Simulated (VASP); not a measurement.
# PbF2 (Fluorocronite): structure and properties in VASP, part 2 of 3

Wanted: the relaxed cell of PbF2 (Fluorocronite) and its properties. The start is a cell from a database of measured crystal structures.

VASP 6.6.1; rev-vdW-DF2; plane waves and PAW (Pb_d, F).

So far, gap on the k-mesh (eV): step 2 (relaxing cell and atoms (rev-vdW-DF2)) 4.40. The relaxed cell has a = 5.940 Å (conventional setting).

## 4. Band structure (rev-vdW-DF2)

Levels along the symmetry lines show where the bands peak and cross; KPOINTS_OPT computes them in the converged potential.

File INCAR:

```
SYSTEM = PbF2
PREC = Accurate
ENCUT = 520
EDIFF = 1E-06
NELM = 100
ISMEAR = 0
SIGMA = 0.05
LREAL = .FALSE.
ALGO = Normal
GGA = MK
AGGAC = 0
LUSE_VDW = .TRUE.
PARAM1 = 0.1234
PARAM2 = 0.711357
ZAB_VDW = -1.8867
LASPH = .TRUE.
NBANDS = 27
LORBIT = 11
LWAVE = .FALSE.
LCHARG = .FALSE.
KPAR = 2
```

File POSCAR:

```
PbF2
1.0
    0.0000000000      2.9698500000      2.9698500000
    2.9698500000      0.0000000000      2.9698500000
    2.9698500000      2.9698500000      0.0000000000
Pb F
1 2
Direct
    0.0000000000      0.0000000000      0.0000000000
    0.2500000000      0.2500000000      0.2500000000
    0.7500000000      0.7500000000      0.7500000000
```

File KPOINTS:

```
Automatic mesh
0
Gamma
8 8 8
0 0 0
```

File KPOINTS_OPT:

```
Line mode
16
Line-mode
Reciprocal
  0.00000000   0.00000000   0.00000000 GAMMA
  0.50000000   0.00000000   0.50000000 X

  0.50000000   0.00000000   0.50000000 X
  0.50000000   0.25000000   0.75000000 W

  0.50000000   0.25000000   0.75000000 W
  0.37500000   0.37500000   0.75000000 K

  0.37500000   0.37500000   0.75000000 K
  0.00000000   0.00000000   0.00000000 GAMMA

  0.00000000   0.00000000   0.00000000 GAMMA
  0.50000000   0.50000000   0.50000000 L

  0.50000000   0.50000000   0.50000000 L
  0.62500000   0.25000000   0.62500000 U

  0.62500000   0.25000000   0.62500000 U
  0.50000000   0.25000000   0.75000000 W

  0.50000000   0.25000000   0.75000000 W
  0.50000000   0.50000000   0.50000000 L

  0.50000000   0.50000000   0.50000000 L
  0.37500000   0.37500000   0.75000000 K

  0.62500000   0.25000000   0.62500000 U
  0.50000000   0.00000000   0.50000000 X
```

Potentials, in the order of the species: Pb_d and F (PBE family, release 64).

Run with:

```sh
$ mpirun -np 2 vasp_std
```

Output:

```text
[banner, memory and clock lines left out]
running    2 mpi-ranks, on    1 nodes
 distrk:  each k-point on    1 cores,    2 groups
 distr:  one band on    1 cores,    1 groups

 POSCAR found type information on POSCAR PbF
 POSCAR found :  2 types and       3 ions
 [... a notice as in an earlier step ...]

 [... a notice as in an earlier step ...]

 LDA part: xc-table for (Slater+PW92), standard interpolation
 POSCAR, INCAR and KPOINTS ok, starting setup
 FFT: planning ... GRIDC
 FFT: planning ... GRID_SOFT
 FFT: planning ... GRID
 WAVECAR not read
 entering main loop
       N       E                     dE             d eps       ncg     rms          rms(c)
DAV:   1     0.299548846165E+03    0.29955E+03   -0.13980E+04  1593   0.119E+03
DAV:   2     0.161100838981E+02   -0.28344E+03   -0.25959E+03  1642   0.355E+02
DAV:   3    -0.955213272502E+01   -0.25662E+02   -0.25359E+02  1848   0.113E+02
DAV:   4    -0.102153243412E+02   -0.66319E+00   -0.66253E+00  1870   0.185E+01
DAV:   5    -0.102356378578E+02   -0.20314E-01   -0.20312E-01  2036   0.334E+00    0.794E+00
DAV:   6    -0.832202685272E+01    0.19136E+01   -0.71843E+00  2239   0.180E+01    0.267E+00
DAV:   7    -0.830472339201E+01    0.17303E-01   -0.41301E-01  1725   0.322E+00    0.155E+00
DAV:   8    -0.828670541338E+01    0.18018E-01   -0.11334E-01  1745   0.280E+00    0.593E-01
DAV:   9    -0.828268620976E+01    0.40192E-02   -0.16192E-02  2094   0.799E-01    0.101E-01
DAV:  10    -0.828297705004E+01   -0.29084E-03   -0.86058E-04  1756   0.260E-01    0.385E-02
DAV:  11    -0.828292338501E+01    0.53665E-04   -0.11335E-04  2020   0.799E-02    0.953E-03
DAV:  12    -0.828292240989E+01    0.97512E-06   -0.18072E-05  1782   0.316E-02    0.525E-03
DAV:  13    -0.828292179989E+01    0.61000E-06   -0.15361E-06  1493   0.111E-02
   1 F= -.82829218E+01 E0= -.82829218E+01  d E =-.599882E-17
 Start KPOINTS_OPT (optional k-point list driver)
k-point batch [1-29\160]
       N       E                     dE             ncg
DAV:   1     0.240853911786E+04   -0.17970E+05     1598
DAV:   2    -0.546705192144E+04   -0.78756E+04     1627
DAV:   3    -0.624237112661E+04   -0.77532E+03     1816
DAV:   4    -0.626345694162E+04   -0.21086E+02     1923
DAV:   5    -0.626407518311E+04   -0.61824E+00     2114
DAV:   6    -0.626409428447E+04   -0.19101E-01     2003
DAV:   7    -0.626409531502E+04   -0.10305E-02     2253
DAV:   8    -0.626409532420E+04   -0.91791E-05     1640
DAV:   9    -0.626409532465E+04   -0.45303E-06     1378
[...]
k-point batch [146-160\160]
       N       E                     dE             ncg
DAV:   1     0.139975766354E+05   -0.13019E+05      810
DAV:   2     0.986834159192E+04   -0.41292E+04      845
DAV:   3     0.944574024970E+04   -0.42260E+03      940
DAV:   4     0.943412895273E+04   -0.11611E+02     1060
DAV:   5     0.943380222838E+04   -0.32672E+00     1043
DAV:   6     0.943378669816E+04   -0.15530E-01     1139
DAV:   7     0.943378569804E+04   -0.10001E-02     1145
DAV:   8     0.943378567874E+04   -0.19297E-04     1011
DAV:   9     0.943378567856E+04   -0.18470E-06      809
```

The job ended after 77 s (2 MPI ranks of Intel Xeon 6975P-C (Granite Rapids), shared host; peak memory 0.76 GiB; 1.9 min of CPU time).

From OUTCAR (step 4):

```text
The static configuration has the point symmetry O_h .

 Found     29 irreducible k-points:

   k-points           NKPTS =     29   k-points in BZ     NKDIM =     29   number of bands    NBANDS=     27

   NELECT =      28.0000    total number of electrons

 E-fermi :   1.8792

 k-point     1 :       0.0000    0.0000    0.0000
  band No.  band energies     occupation
    ...
     10      -0.8117      2.00000
     11      -0.8117      2.00000
     12      -0.3200      2.00000
     13      -0.3200      2.00000
     14      -0.3200      2.00000
     15       8.3203      0.00000
     16       8.3203      0.00000
     17       8.3203      0.00000
     18      11.8795      0.00000
     19      16.7276      0.00000
    ...

 k-point     2 :       0.1250    0.0000    0.0000
  band No.  band energies     occupation
    ...
     10      -0.8425      2.00000
     11      -0.8425      2.00000
     12      -0.3449      2.00000
     13      -0.3449      2.00000
     14       0.0784      2.00000
     15       7.7563      0.00000
     16       8.4494      0.00000
     17       8.4494      0.00000
     18      12.8133      0.00000
     19      16.2598      0.00000
    ...

Total vdW correction in eV:      5.4910171

  Total        0.0223477      0.0223477      0.0223477     -0.0000000      0.0000000      0.0000000
  in kB        0.6834544      0.6834544      0.6834544     -0.0000000      0.0000000      0.0000000
  external PRESSURE =       0.6834544 kB  Pullay stress =       0.0000000 kB

 POSITION                                       TOTAL-FORCE (eV/Angst)
 -----------------------------------------------------------------------------------
      0.00000      0.00000      0.00000         0.000000      0.000000      0.000000
      1.48493      1.48493      1.48493        -0.000000     -0.000000     -0.000000
      4.45477      4.45477      4.45477         0.000000      0.000000      0.000000
 -----------------------------------------------------------------------------------
    total drift:                                0.000000     -0.000000      0.000000

  FREE ENERGIE OF THE ION-ELECTRON SYSTEM (eV)
  ---------------------------------------------------
  free  energy   TOTEN  =        -8.2829217999 eV

  energy  without entropy=       -8.2829217999  energy(sigma->0) =       -8.28292180

Total vdW correction in eV:      5.4910182

[... 8 parts as in an earlier step ...]

[... 5 further parts left out ...]
```

Spin-orbit coupling is off here; with elements this heavy it splits and shifts levels by tenths of an eV or more.

This step gave:

```yaml
scf_cycles: 13
bands: 27
fermi_energy: 1.879 eV
pressure: 0.06835 GPa
least_gap_on_mesh_and_path: 4.402 eV
least_direct_gap_on_mesh_and_path: 4.556 eV
```

Electronic bands along the path, in eV, zero at the valence-band top; v1 is the highest filled band, c1 the lowest empty one:

| point | v4 | v3 | v2 | v1 | c1 | c2 | c3 | c4 |
| --- | --- | --- | --- | --- | --- | --- | --- | --- |
| Γ | -2.41 | -1.92 | -1.92 | -1.92 | 6.72 | 6.72 | 6.72 | 10.28 |
| 0.53 of the way | -1.93 | -1.65 | -1.65 | -0.86 | 4.89 | 7.39 | 7.39 | 10.75 |
| X | -1.50 | -1.50 | -1.50 | -0.15 | 4.40 | 7.85 | 7.85 | 8.66 |
| 0.47 of the way | -1.82 | -1.54 | -1.46 | -0.08 | 4.84 | 7.32 | 7.56 | 9.25 |
| W | -2.62 | -1.56 | -1.44 | 0.00 | 6.03 | 6.03 | 7.37 | 9.94 |
| 0.47 of the way | -2.26 | -1.58 | -1.47 | -0.02 | 5.53 | 6.48 | 7.54 | 9.80 |
| K | -2.01 | -1.65 | -1.51 | -0.03 | 5.30 | 6.60 | 7.84 | 9.58 |
| 0.47 of the way | -2.45 | -2.13 | -1.65 | -0.52 | 5.31 | 6.99 | 7.39 | 12.12 |
| Γ | -2.41 | -1.92 | -1.92 | -1.92 | 6.72 | 6.72 | 6.72 | 10.28 |
| 0.47 of the way | -2.50 | -1.99 | -1.99 | -0.91 | 5.50 | 7.12 | 7.12 | 12.43 |
| L | -2.61 | -2.09 | -2.09 | -0.02 | 4.94 | 7.63 | 7.63 | 12.93 |
| 0.47 of the way | -2.47 | -1.88 | -1.77 | -0.03 | 5.23 | 6.96 | 7.72 | 11.03 |
| U | -2.01 | -1.65 | -1.51 | -0.03 | 5.30 | 6.60 | 7.84 | 9.58 |
| 0.47 of the way | -2.21 | -1.59 | -1.48 | -0.02 | 5.48 | 6.51 | 7.59 | 9.77 |
| W | -2.62 | -1.56 | -1.44 | 0.00 | 6.03 | 6.03 | 7.37 | 9.94 |
| 0.47 of the way | -2.63 | -1.71 | -1.69 | -0.03 | 5.43 | 6.65 | 7.68 | 10.59 |
| L | -2.61 | -2.09 | -2.09 | -0.02 | 4.94 | 7.63 | 7.63 | 12.93 |
| 0.53 of the way | -2.41 | -1.85 | -1.71 | -0.03 | 5.31 | 6.81 | 7.74 | 10.78 |
| K | -2.01 | -1.65 | -1.51 | -0.03 | 5.30 | 6.60 | 7.84 | 9.58 |
| jump to U | -2.01 | -1.65 | -1.51 | -0.03 | 5.30 | 6.60 | 7.84 | 9.58 |
| 0.47 of the way | -1.68 | -1.55 | -1.50 | -0.10 | 4.69 | 7.33 | 7.85 | 9.03 |
| X | -1.50 | -1.50 | -1.50 | -0.15 | 4.40 | 7.85 | 7.85 | 8.66 |

Of the projections kept (Pb, F), the largest for each band there; the rest of the weight can lie on other orbitals:

| point | v4 | v3 | v2 | v1 | c1 | c2 | c3 | c4 |
| --- | --- | --- | --- | --- | --- | --- | --- | --- |
| Γ | F 0.96 | F 0.97 | F 0.97 | F 0.97 | Pb 0.95 | Pb 0.95 | Pb 0.95 | Pb 0.88 |
| X | F 0.99 | F 0.99 | F 1.00 | F 0.60 | Pb 0.86 | Pb 0.66 | Pb 0.66 | F 0.66 |
| W | F 0.93 | F 1.00 | F 0.99 | F 0.63 | Pb 0.70 | Pb 0.70 | Pb 0.51 | Pb 1.00 |
| K | F 0.96 | F 0.98 | F 1.00 | F 0.64 | Pb 0.74 | Pb 0.56 | Pb 0.70 | Pb 0.79 |
| Γ | F 0.96 | F 0.97 | F 0.97 | F 0.97 | Pb 0.95 | Pb 0.95 | Pb 0.95 | Pb 0.88 |
| L | F 0.94 | F 0.97 | F 0.97 | F 0.72 | Pb 0.51 | Pb 0.81 | Pb 0.81 | Pb 0.94 |

The path finds the gap of the mesh within 0.02 eV, so the mesh comes close to both band edges.

## 5. Density of states (rev-vdW-DF2)

Here the states are counted by energy and projected on the atoms. The mesh is finer than in the run before.

INCAR, as its differences from that of step 4:

```diff
@@ -5,3 +5,3 @@
 NELM = 100
-ISMEAR = 0
+ISMEAR = -5
 SIGMA = 0.05
@@ -21 +21,2 @@
 KPAR = 2
+NEDOS = 2001
```

POSCAR is that of step 4.

File KPOINTS:

```
Automatic mesh
0
Gamma
11 11 11
0 0 0
```

Run with:

```sh
$ mpirun -np 2 vasp_std
```

Output:

```text
[... set-up lines as in an earlier step ...]
 entering main loop
       N       E                     dE             d eps       ncg     rms          rms(c)
DAV:   1     0.295793929434E+03    0.29579E+03   -0.13758E+04  3071   0.118E+03
DAV:   2     0.160837225950E+02   -0.27971E+03   -0.25755E+03  3189   0.359E+02
DAV:   3    -0.953389795811E+01   -0.25618E+02   -0.25320E+02  3539   0.112E+02
DAV:   4    -0.102149730471E+02   -0.68108E+00   -0.68039E+00  3668   0.187E+01
DAV:   5    -0.102355496399E+02   -0.20577E-01   -0.20575E-01  3862   0.337E+00    0.794E+00
DAV:   6    -0.832177737048E+01    0.19138E+01   -0.71907E+00  4268   0.180E+01    0.267E+00
DAV:   7    -0.830474804317E+01    0.17029E-01   -0.41393E-01  3339   0.322E+00    0.155E+00
DAV:   8    -0.828678367237E+01    0.17964E-01   -0.11404E-01  3370   0.281E+00    0.598E-01
DAV:   9    -0.828268093423E+01    0.41027E-02   -0.16379E-02  3987   0.805E-01    0.101E-01
DAV:  10    -0.828297167533E+01   -0.29074E-03   -0.85584E-04  3351   0.259E-01    0.386E-02
DAV:  11    -0.828291763445E+01    0.54041E-04   -0.11435E-04  3929   0.802E-02    0.945E-03
DAV:  12    -0.828291670757E+01    0.92689E-06   -0.17708E-05  3397   0.312E-02    0.521E-03
DAV:  13    -0.828291611215E+01    0.59542E-06   -0.14793E-06  2869   0.108E-02
   1 F= -.82829161E+01 E0= -.82829161E+01  d E =0.000000E+00
```

The job ended after 60 s (2 MPI ranks; peak memory 0.81 GiB).

Parts of OUTCAR (step 5):

```text
   k-points           NKPTS =     56   k-points in BZ     NKDIM =     56   number of bands    NBANDS=     27

   NELECT =      28.0000    total number of electrons

 E-fermi :   1.6019

 k-point     1 :       0.0000    0.0000    0.0000
  band No.  band energies     occupation
    ...
     10      -0.8118      2.00000
     11      -0.8118      2.00000
     12      -0.3200      2.00000
     13      -0.3200      2.00000
     14      -0.3200      2.00000
     15       8.3203      0.00000
     16       8.3203      0.00000
     17       8.3203      0.00000
     18      11.8795      0.00000
     19      16.7276      0.00000
    ...

Total vdW correction in eV:      5.4910168

  Total        0.0220725      0.0220725      0.0220725      0.0000000     -0.0000000      0.0000000
  in kB        0.6750381      0.6750381      0.6750381      0.0000000     -0.0000000      0.0000000
  external PRESSURE =       0.6750381 kB  Pullay stress =       0.0000000 kB

 POSITION                                       TOTAL-FORCE (eV/Angst)
 -----------------------------------------------------------------------------------
      0.00000      0.00000      0.00000         0.000000     -0.000000     -0.000000
      1.48493      1.48493      1.48493         0.000000      0.000000      0.000000
      4.45477      4.45477      4.45477        -0.000000     -0.000000     -0.000000
 -----------------------------------------------------------------------------------
    total drift:                                0.000000     -0.000000      0.000000

  FREE ENERGIE OF THE ION-ELECTRON SYSTEM (eV)
  ---------------------------------------------------
  free  energy   TOTEN  =        -8.2829161122 eV

  energy  without entropy=       -8.2829161122  energy(sigma->0) =       -8.28291611

Total vdW correction in eV:      5.4910179

[... 8 parts as in an earlier step ...]

[... 8 further parts left out ...]
```

Numbers from this step:

```
irreducible k-points           : 56
Fermi energy                   : 1.602 eV
pressure                       : 0.06750 GPa
valence top at k               : -0.2727, 0.4545, 0.1818
conduction bottom at k         : 0.4545, 0.4545, 0
least direct gap at k          : 0.4545, 0.4545, 0
gap on the k-mesh              : 4.415 eV
least direct gap on the k-mesh : 4.594 eV
```

The density of states has structure finer than the step of the table below, so its rows give means over 1 eV, whole bins alone (the curve runs from -12.0 to 12.3 eV). Peaks (eV: height): total -2.7: 5.45, -1.6: 9.70, 0.0: 6.05, 7.6: 7.38; F p -2.7: 3.65, -2.5: 3.04, -1.6: 7.69, 0.0: 3.46; Pb p 5.2: 1.09, 7.1: 1.91, 7.6: 3.50; Pb s -6.3: 1.72, 0.0: 1.79; F s -5.9: 0.0378, 5.2: 0.124, 6.4: 0.0256.

States under -12.0 eV and over 12.3 eV are left out. The density of states by energy, zero at the valence-band top; means over each step; values in states/eV/cell:

| energy (eV) | total | F p | Pb p | Pb s | F s |
| --- | --- | --- | --- | --- | --- |
| -7 | 0 | 0 | 0 | 0 | 0 |
| -6 | 1.79 | 0.337 | 6.6e-4 | 0.901 | 0.0217 |
| -5 | 0.212 | 0.0236 | 1.8e-4 | 0.122 | 0.00939 |
| -4 | 0.242 | 0.143 | 0.0149 | 1.2e-4 | 1.9e-4 |
| -3 | 4.08 | 2.62 | 0.194 | 0.00385 | 0.00790 |
| -2 | 5.39 | 4.09 | 0.0560 | 0.00788 | 0.00424 |
| -1 | 0.709 | 0.501 | 0.00428 | 0.0717 | 0.00356 |
| 0 | 1.57 | 0.911 | 0.00217 | 0.436 | 0.00410 |
| 1 | 0 | 0 | 0 | 0 | 0 |
| 2 | 0 | 0 | 0 | 0 | 0 |
| 3 | 0 | 0 | 0 | 0 | 0 |
| 4 | 0.0132 | 2.2e-4 | 0.00520 | 7.5e-5 | 8.1e-4 |
| 5 | 1.61 | 0.192 | 0.531 | 0.0213 | 0.0614 |
| 6 | 0.595 | 0.0808 | 0.220 | 0.00517 | 0.0179 |
| 7 | 2.29 | 0.320 | 1.07 | 0.00171 | 0.0196 |
| 8 | 1.49 | 0.276 | 0.702 | 2.6e-5 | 8.2e-4 |
| 9 | 0.150 | 0.0117 | 0.0143 | 1.3e-4 | 2.7e-4 |
| 10 | 0.675 | 0.0262 | 0.0922 | 5.2e-4 | 0.00293 |
| 11 | 0.608 | 0.0255 | 0.0743 | 0.00552 | 0.00399 |

The gap on this mesh is 4.41 eV. In the top eV of the valence band the largest shares in the PAW spheres are F p 59 % and Pb s 27 %; in the lowest eV of the conduction band, Pb p 33 % and F p 12 %. The rest lies in smaller channels or between the spheres.

[end of part 2 of 3]

[Lines on the potential files, build, host, timing and source positions are cut from VASP's logs without a mark.]

[Logs are printed without paths, hosts, clocks, repeated set-up lines and the standing remarks that a program may print on its own settings, such as how far it seeks lower states.]

[Hosts, paths, dates, database ids (printed as entryN), source tags and the programs' standing remarks are cut or masked in the printed files.]

[A measured line is paired with the nearest computed mode of its activity, which favours agreement.]

[In band tables of VASP the shares of atoms and orbitals are scaled to a sum of 1 inside the atoms' spheres.]
